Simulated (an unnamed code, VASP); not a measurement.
Two plane-wave programs on TaF3

```
CELL_PARAMETERS angstrom
3.90120 0.00000 0.00000
0.00000 3.90120 0.00000
0.00000 0.00000 3.90120
ATOMIC_POSITIONS crystal
Ta 0.00000 0.00000 0.00000
F 0.00000 0.00000 0.50000
F 0.00000 0.50000 0.00000
F 0.50000 0.00000 0.00000
```

Alike in both runs: task relaxation of cell and atoms; functional PBE; k mesh 7 × 7 × 7; occupations fermi-dirac, width 0.05 eV; no spin polarisation.

|  | VASP | unnamed code |
| --- | --- | --- |
| version | VASP 6.6.1 | unnamed code |
| potentials or method | VASP PAW PBE potentials, release 64 (Ta_pv, F) | unnamed-code PAW |
| plane-wave cutoff (eV) | 600 | 420 |
| valence electrons in the cell | 32 | 34 |

VASP gave:

| Quantity | Value |
| --- | --- |
| gap on the k mesh at the Fermi level, each at its own relaxed structure (eV) | none |
| relaxed volume (Å³/atom) | 17.57 |
| relaxed cell length with the largest relative difference (Å) | 4.127 |
| energy change over the relaxation (meV/atom) | -190 |

**Question.** Which values does the unnamed code return?

**Answer.** gap on the k mesh at the Fermi level, each at its own relaxed structure (eV): none; relaxed volume (Å³/atom): 17.55; relaxed cell length with the largest relative difference (Å): 4.126; energy change over the relaxation (meV/atom): -186.

A gap of «none» marks a metal or a gap that the smearing closes. The two sets of potentials don't hold the same shells in valence.

Caveats: the volume moved by over 15 %; the volume moved by +18 % from the deposited cell, more than functionals usually miss (VASP); the plane-wave basis is chosen anew once the cell has moved, so the energies of steps on either side of that aren't comparable (unnamed code); the pressure holds a Pulay correction of +0.5 GPa for the finite cutoff (unnamed code). Spin-orbit coupling is left out, which matters for the levels of Ta. Zero-point motion and thermal expansion aren't in these numbers.

Time and hardware:

|  | VASP | unnamed code |
| --- | --- | --- |
| wall time | not given | 10 s |
| run on | 1 core | 2 threads |
| processor | AMD EPYC 7R43 (Zen 3) | Arm Neoverse V1 |
| launch command | `mpirun -np 1 vasp_std > vasp.out` | `dft run input.yaml --threads 2 --pin off --max-ram 5632MiB --backend cpu --events-out ev --progress --plain --runs-dir out` |

Each time is that of a single run on a shared host, so it is rough. The unnamed code's time covers its whole relaxation, of 10 steps. The unnamed code was a development build.
